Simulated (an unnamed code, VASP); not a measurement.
# SnS2 (Berndtite-2T): VASP beside the unnamed code, part 2 of 2

One calculation is typed for both programs; each brings its own data sets and cutoff. How far apart do they land?

VASP 6.6.1 and the unnamed code.

So far: Set-up; the unnamed code: band structure, PBE0; VASP: band structure, PBE0.

The database entry behind the starting cell differs from later determinations by our own check (c about 0.5 % short), so it need not match the best structure at ambient conditions.

## Step 4: Side by side

Known differences besides the PAW data sets themselves: exact exchange at q = 0 is treated differently, which shows on coarse meshes; VASP keeps PBE cores, the unnamed code makes them for the functional; the cutoff is 420 eV in the unnamed code and 400 eV in VASP; VASP takes a coarser grid for exact exchange (PRECFOCK = Fast). Total energies have different zeros and are not compared.

Compared:

| quantity | unnamed code | VASP | difference |
| --- | --- | --- | --- |
| gap over the path points (eV) | 3.007 | 3.016 | -0.009 |

Forces (eV/Å; atoms numbered as in POSCAR):

| atom | unnamed code x, y, z | VASP x, y, z |
| --- | --- | --- |
| Sn1 | 0.000, 0.000, 0.000 | 0.000, 0.000, 0.000 |
| S2 | 0.000, 0.000, -0.299 | 0.000, 0.000, -0.307 |
| S3 | 0.000, 0.000, 0.299 | 0.000, 0.000, 0.307 |

Levels at points of the path, from each program's valence-band top (eV; 4 filled, then empty):

| k (reciprocal lattice) | unnamed code | VASP |
| --- | --- | --- |
| 0.000 0.000 0.000 | -0.71 -0.37 -0.37 -0.02 3.63 5.32 7.29 | -0.72 -0.39 -0.39 -0.02 3.68 5.37 7.31 |
| 0.400 0.000 0.000 | -3.15 -2.69 -0.83 -0.26 3.44 6.32 7.80 | -3.15 -2.70 -0.83 -0.27 3.46 6.35 7.81 |
| 0.400 0.200 0.000 | -3.66 -3.05 -1.49 -1.23 3.74 8.10 8.17 | -3.65 -3.05 -1.48 -1.25 3.73 8.11 8.18 |
| 0.200 0.200 0.000 | -3.82 -1.84 -1.56 -0.37 4.28 7.94 8.09 | -3.81 -1.83 -1.55 -0.38 4.27 7.96 8.11 |
| 0.067 0.067 0.000 | -1.54 -0.53 -0.37 0.00 4.37 6.07 6.89 | -1.53 -0.53 -0.37 0.00 4.38 6.09 6.90 |
| 0.000 0.000 0.100 | -0.72 -0.35 -0.35 -0.24 3.79 5.33 7.25 | -0.74 -0.37 -0.37 -0.24 3.84 5.38 7.28 |
| 0.000 0.000 0.500 | -0.81 -0.81 -0.22 -0.22 4.87 5.42 6.99 | -0.82 -0.82 -0.24 -0.24 4.93 5.46 7.00 |
| 0.400 0.000 0.500 | -2.51 -2.02 -0.97 -0.64 3.24 6.52 7.59 | -2.52 -2.03 -0.96 -0.65 3.25 6.55 7.60 |
| 0.400 0.200 0.500 | -4.06 -3.14 -0.56 -0.39 4.33 7.05 7.56 | -4.04 -3.13 -0.56 -0.40 4.32 7.06 7.57 |
| 0.200 0.200 0.500 | -3.31 -2.33 -0.80 -0.74 4.47 7.17 8.22 | -3.31 -2.32 -0.80 -0.74 4.46 7.17 8.24 |

The forces differ by 4.2 meV/Å r.m.s., which is 2.9 % of the r.m.s. force of 0.14 eV/Å (both taken over all components). Among the levels compared (up to four filled and three empty ones at each point), filled levels agree within 18 meV and empty ones within 60 meV.

## Step 5: unnamed code: band structure, HSE06, spin-orbit coupling

The same path points are solved in both programs, so levels can be compared one by one.

File input.yaml:

```yaml
crystal:
  lattice:
    - [3.639, 0.0, 0.0]
    - [-1.8195, 3.1514664444, 0.0]
    - [0.0, 0.0, 5.868]
  atoms:
    - { symbol: Sn, position: [0.0, 0.0, 0.0] }
    - { symbol: S, position: [0.3333333333, 0.6666666667, 0.25] }
    - { symbol: S, position: [0.6666666667, 0.3333333333, 0.75] }
hamiltonian:
  xc: { exchange: pbe, correlation: pbe, exx: { coeff: 0.25, omega: 0.2 } }
  pseudopotentials: { kind: paw_fr }
magnetization:
  noncollinear: true
  spin_orbit: true
kpoints:
  mp_grid: { grid: [4, 4, 3] }
  band_path:
    path:
      - [0.0, 0.0, 0.0]
      - [0.4, 0.0, 0.0]
      - [0.4, 0.2, 0.0]
      - [0.2, 0.2, 0.0]
      - [0.06667, 0.06667, 0.0]
      - [0.0, 0.0, 0.1]
      - [0.0, 0.0, 0.5]
      - [0.4, 0.0, 0.5]
      - [0.4, 0.2, 0.5]
      - [0.2, 0.2, 0.5]
      - [0.5, 0.0, 0.4]
      - [0.5, 0.0, 0.3]
      - [0.33333, 0.33333, 0.0]
      - [0.33333, 0.33333, 0.5]
    npoints: 1
scf:
  occupations: { method: gaussian, width: 0.02 }
  n_extra_bands: 14
output:
  forces: true
  stress: true
  eigenvalues: true
```

Launch:

```
$ dft run input.yaml --threads 4 --pin off --max-ram 9216MiB --backend cpu --events-out ev --progress --plain --runs-dir out
```

Numbers of over 12 decimals in the logs are rounded to 6 here.

Log:

```text
[...]
non-collinear run that drives no moment, with spin-orbit: no starting moment large enough to seed its density (crystal.atoms[].spin), no starting occupations that ask for one, no magnetisation constraint and no magnetic field, so the semilocal B_xc is pinned to zero
Crystal: 3 atoms, lattice volume = 67.295 Å³
[...]
k-point 0: bands = [... 22 lower, 5.6917, 5.6917, 6.0207, 6.0207, 8.9977, 8.9977, 10.6300, 10.6300, ... 10 higher]
  k-point 1: bands = [... 22 lower, 5.7530, 5.7530, 5.8085, 5.8085, 9.9602, 9.9602, 10.6965, 10.6965, ... 10 higher]
  k-point 2: bands = [... 22 lower, 5.8036, 5.8036, 5.9128, 5.9128, 9.6346, 9.6346, 11.7841, 11.7841, ... 10 higher]
  k-point 8: bands = [... 22 lower, 4.8556, 4.8556, 5.6941, 5.6941, 9.7833, 9.7833, 12.3915, 12.3915, ... 10 higher]
[key lines of the parts left out:]
Magnetization: |M| = 0.0000 μB,  M = (+0.0000, +0.0000, +0.0000) μB
Free energy (F): -7832.471601 eV
Fermi energy:    7.188350 eV
P = ⅓ Tr σ = 1.2883 GPa (12.883 kbar)
```

The job ended after 2.1 min (4 threads of Arm Neoverse V2, shared host; peak memory 1.4 GiB; 7.6 min of CPU time).

## Step 6: VASP: band structure, HSE06, spin-orbit coupling

The same cell, functional, mesh and smearing now go to VASP, with its own data sets and cutoff.

File INCAR:

```
SYSTEM = SnS2
PREC = Accurate
ENCUT = 400
EDIFF = 1E-06
NELM = 100
ISMEAR = 0
SIGMA = 0.02
LREAL = .FALSE.
ALGO = Normal
LHFCALC = .TRUE.
AEXX = 0.25
GGA = PE
HFSCREEN = 0.2
LASPH = .TRUE.
LNONCOLLINEAR = .TRUE.
MAGMOM = 0 0 0 0 0 0 0 0 0
NBANDS = 38
GGA_COMPAT = .FALSE.
LSORBIT = .TRUE.
PRECFOCK = Fast
LORBIT = 11
LWAVE = .FALSE.
LCHARG = .FALSE.
KPAR = 4
```

File POSCAR:

```
SnS2
1.0
    3.6390000000      0.0000000000      0.0000000000
   -1.8195000000      3.1514664444      0.0000000000
    0.0000000000      0.0000000000      5.8680000000
Sn S
1 2
Direct
    0.0000000000      0.0000000000      0.0000000000
    0.3333333333      0.6666666667      0.2500000000
    0.6666666667      0.3333333333      0.7500000000
```

File KPOINTS:

```
Automatic mesh
0
Gamma
4 4 3
0 0 0
```

File KPOINTS_OPT:

```
Line mode
6
Line-mode
Reciprocal
  0.00000000   0.00000000   0.00000000 GAMMA
  0.50000000   0.00000000   0.00000000 M

  0.50000000   0.00000000   0.00000000 M
  0.33333333   0.33333333   0.00000000 K

  0.33333333   0.33333333   0.00000000 K
  0.00000000   0.00000000   0.00000000 GAMMA

  0.00000000   0.00000000   0.00000000 GAMMA
  0.00000000   0.00000000   0.50000000 A

  0.00000000   0.00000000   0.50000000 A
  0.50000000   0.00000000   0.50000000 L

  0.50000000   0.00000000   0.50000000 L
  0.33333333   0.33333333   0.50000000 H

  0.33333333   0.33333333   0.50000000 H
  0.00000000   0.00000000   0.50000000 A

  0.50000000   0.00000000   0.50000000 L
  0.50000000   0.00000000   0.00000000 M

  0.33333333   0.33333333   0.00000000 K
  0.33333333   0.33333333   0.50000000 H
```

Potentials, in the order of the species: Sn_d and S (PBE family, release 64).

Launch:

```
$ mpirun -np 4 vasp_ncl
```

Log:

```text
[banner, memory and clock lines left out]
running    4 mpi-ranks, on    1 nodes
[...]
LDA part: xc-table for (Slater+PW92), standard interpolation
 found WAVECAR, reading the header
 POSCAR, INCAR and KPOINTS ok, starting setup
[...]
reading WAVECAR
 the WAVECAR file was read successfully
 initial charge from wavefunction
 entering main loop
       N       E                     dE             d eps       ncg     rms          rms(c)
DAV:   1    -0.161946209802E+02   -0.16195E+02   -0.42582E-01   790   0.607E+00    0.150E+00
DAV:   2    -0.162038958676E+02   -0.92749E-02   -0.44803E-02   736   0.130E+00    0.977E-01
DAV:   3    -0.162031862105E+02    0.70966E-03   -0.30363E-03  1054   0.439E-01    0.627E-01
DAV:   4    -0.162029536964E+02    0.23251E-03   -0.31668E-04   804   0.153E-01    0.361E-01
DAV:   5    -0.162028713591E+02    0.82337E-04   -0.60810E-05   848   0.759E-02    0.205E-01
DAV:   6    -0.162028434419E+02    0.27917E-04   -0.26235E-05   800   0.428E-02    0.114E-01
[...]
1 F= -.16202833E+02 E0= -.16202833E+02  d E =-.352397E-22  mag=     0.0000     0.0000     0.0000
 Start KPOINTS_OPT (optional k-point list driver)
k-point batch [1-9\54]
       N       E                     dE             ncg
DAV:   1     0.727015411240E+03   -0.35182E+04      750
DAV:   2    -0.144528938711E+04   -0.21723E+04      708
DAV:   3    -0.181971916467E+04   -0.37443E+03      794
DAV:   4    -0.184504425966E+04   -0.25325E+02      808
DAV:   5    -0.184586851988E+04   -0.82426E+00      984
DAV:   6    -0.184588974471E+04   -0.21225E-01     1000
DAV:   7    -0.184589030265E+04   -0.55794E-03     1010
DAV:   8    -0.184589031042E+04   -0.77650E-05      868
DAV:   9    -0.184589031054E+04   -0.12032E-06      564
[...]
k-point batch [46-54\54]
       N       E                     dE             ncg
DAV:   1     0.647217157917E+03   -0.67634E+04      722
DAV:   2    -0.153192308354E+04   -0.21791E+04      734
DAV:   3    -0.188849160091E+04   -0.35657E+03      758
DAV:   4    -0.190918922520E+04   -0.20698E+02      852
DAV:   5    -0.190985548757E+04   -0.66626E+00      962
DAV:   6    -0.190987500901E+04   -0.19521E-01      992
DAV:   7    -0.190987591971E+04   -0.91070E-03     1032
DAV:   8    -0.190987594115E+04   -0.21447E-04      834
DAV:   9    -0.190987594169E+04   -0.53492E-06      604
```

From OUTCAR (step 6):

```text
 POSITION                                       TOTAL-FORCE (eV/Angst)
 -----------------------------------------------------------------------------------
      0.00000      0.00000      0.00000         0.000000      0.000000      0.000000
     -0.00000      2.10098      1.46700         0.000000      0.000000     -0.294631
      1.81950      1.05049      4.40100         0.000000     -0.000000      0.294631
 -----------------------------------------------------------------------------------
    total drift:                                0.000000      0.000000      0.000001

  FREE ENERGIE OF THE ION-ELECTRON SYSTEM (eV)
  ---------------------------------------------------
  free  energy   TOTEN  =       -16.2028334652 eV

  energy  without entropy=      -16.2028334652  energy(sigma->0) =      -16.20283347

 magnetization (x)
# of ion       s       p       d       tot
------------------------------------------
    1        0.000  -0.000  -0.000  -0.000
    2        0.000  -0.000   0.000  -0.000
    3        0.000  -0.000   0.000  -0.000
--------------------------------------------------
tot          0.000  -0.000  -0.000  -0.000

 magnetization (y)
# of ion       s       p       d       tot
------------------------------------------
    1        0.000  -0.000   0.000  -0.000
    2        0.000   0.000   0.000   0.000
    3        0.000  -0.000   0.000  -0.000
--------------------------------------------------
tot          0.000  -0.000   0.000  -0.000

 magnetization (z)
# of ion       s       p       d       tot
------------------------------------------
    1        0.000  -0.000   0.000  -0.000
    2        0.000   0.000   0.000   0.000
    3        0.000   0.000   0.000   0.000
--------------------------------------------------
tot          0.000  -0.000   0.000  -0.000

[... 1 part as in an earlier step ...]

[... 2 further parts left out ...]
[key lines of the parts left out:]
E-fermi :   4.2910
```

## Step 7: Differences

What differs besides the data sets and the points named for the pairs above, as far as they apply: spin-orbit coupling enters by fully relativistic files in the unnamed code and inside the spheres in VASP. Total energies have different zeros and are not compared.

Both answers:

| quantity | unnamed code | VASP | difference |
| --- | --- | --- | --- |
| gap over the path points (eV) | 2.321 | 2.325 | -0.004 |

Forces (eV/Å; atoms numbered as in POSCAR):

| atom | unnamed code x, y, z | VASP x, y, z |
| --- | --- | --- |
| Sn1 | 0.000, 0.000, 0.000 | 0.000, 0.000, 0.000 |
| S2 | 0.000, 0.000, -0.284 | 0.000, 0.000, -0.295 |
| S3 | 0.000, 0.000, 0.284 | 0.000, 0.000, 0.295 |

Levels at points of the path, from each program's valence-band top (eV; 8 filled, then empty):

| k (reciprocal lattice) | unnamed code | VASP |
| --- | --- | --- |
| 0.000 0.000 0.000 | -0.62 -0.62 -0.40 -0.40 -0.34 -0.34 -0.02 -0.02 2.96 2.96 4.59 4.59 6.37 6.37 | -0.61 -0.61 -0.39 -0.39 -0.34 -0.34 -0.02 -0.02 2.99 2.99 4.62 4.62 6.40 6.40 |
| 0.400 0.000 0.000 | -3.12 -3.12 -2.67 -2.67 -0.83 -0.83 -0.26 -0.26 2.75 2.75 5.60 5.60 7.08 7.08 | -3.12 -3.12 -2.65 -2.65 -0.83 -0.83 -0.25 -0.25 2.76 2.76 5.62 5.62 7.10 7.10 |
| 0.400 0.200 0.000 | -3.64 -3.64 -3.02 -3.02 -1.48 -1.48 -1.21 -1.21 3.05 3.05 7.29 7.29 7.50 7.50 | -3.63 -3.63 -3.01 -3.01 -1.47 -1.47 -1.21 -1.21 3.05 3.05 7.33 7.33 7.52 7.52 |
| 0.200 0.200 0.000 | -3.77 -3.77 -1.84 -1.84 -1.56 -1.56 -0.37 -0.37 3.58 3.58 7.11 7.11 7.43 7.43 | -3.77 -3.77 -1.83 -1.83 -1.55 -1.55 -0.37 -0.37 3.58 3.58 7.14 7.14 7.46 7.46 |
| 0.067 0.067 0.000 | -1.53 -1.53 -0.54 -0.54 -0.38 -0.38 0.00 0.00 3.70 3.70 5.33 5.33 6.16 6.16 | -1.52 -1.52 -0.53 -0.53 -0.37 -0.37 0.00 0.00 3.72 3.72 5.35 5.35 6.18 6.18 |
| 0.000 0.000 0.100 | -0.64 -0.64 -0.38 -0.38 -0.33 -0.33 -0.23 -0.23 3.12 3.12 4.60 4.60 6.34 6.34 | -0.63 -0.63 -0.37 -0.37 -0.32 -0.32 -0.23 -0.23 3.15 3.15 4.63 4.63 6.37 6.37 |
| 0.000 0.000 0.500 | -0.88 -0.88 -0.72 -0.72 -0.25 -0.25 -0.20 -0.20 4.17 4.17 4.67 4.67 6.09 6.09 | -0.86 -0.86 -0.71 -0.71 -0.24 -0.24 -0.19 -0.19 4.20 4.20 4.70 4.70 6.12 6.12 |
| 0.400 0.000 0.500 | -2.51 -2.51 -1.99 -1.99 -0.96 -0.96 -0.62 -0.62 2.55 2.55 5.80 5.80 6.86 6.86 | -2.50 -2.50 -1.99 -1.99 -0.95 -0.95 -0.62 -0.62 2.55 2.55 5.83 5.83 6.88 6.88 |
| 0.400 0.200 0.500 | -4.03 -4.03 -3.10 -3.10 -0.57 -0.57 -0.40 -0.40 3.62 3.62 6.32 6.32 6.84 6.84 | -4.01 -4.01 -3.10 -3.10 -0.56 -0.56 -0.39 -0.39 3.62 3.62 6.34 6.34 6.86 6.86 |
| 0.200 0.200 0.500 | -3.29 -3.29 -2.31 -2.31 -0.81 -0.81 -0.74 -0.74 3.77 3.77 6.43 6.43 7.46 7.46 | -3.29 -3.29 -2.30 -2.30 -0.81 -0.81 -0.73 -0.73 3.77 3.77 6.45 6.45 7.49 7.49 |

The forces differ by 4.9 meV/Å r.m.s., which is 3.5 % of the r.m.s. force of 0.14 eV/Å (both taken over all components). Among the levels compared (up to four filled and three empty ones at each point), filled levels agree within 16 meV and empty ones within 34 meV.

## Step 8: Summary of results

```json
{
  "difference in gap over the path points (band structure, PBE0)": "-0.0090 eV",
  "difference in gap over the path points (band structure, HSE06, spin-orbit coupling)": "-0.0038 eV"
}
```

The difference in gap over the path points is -0.0090 eV (band structure, PBE0), within the 0.08 eV picked in this series as the mark of a large difference. How closely two codes agree says nothing of how well the functional describes the real material.

[Lines on the potential files, build, host, timing and source positions are cut from VASP's logs without a mark.]

[Logs are printed without paths, hosts, clocks, repeated set-up lines and the standing remarks that a program may print on its own settings, such as how far it seeks lower states.]

[Hosts, paths, dates, database ids (printed as entryN), source tags and the programs' standing remarks are cut or masked in the printed files.]
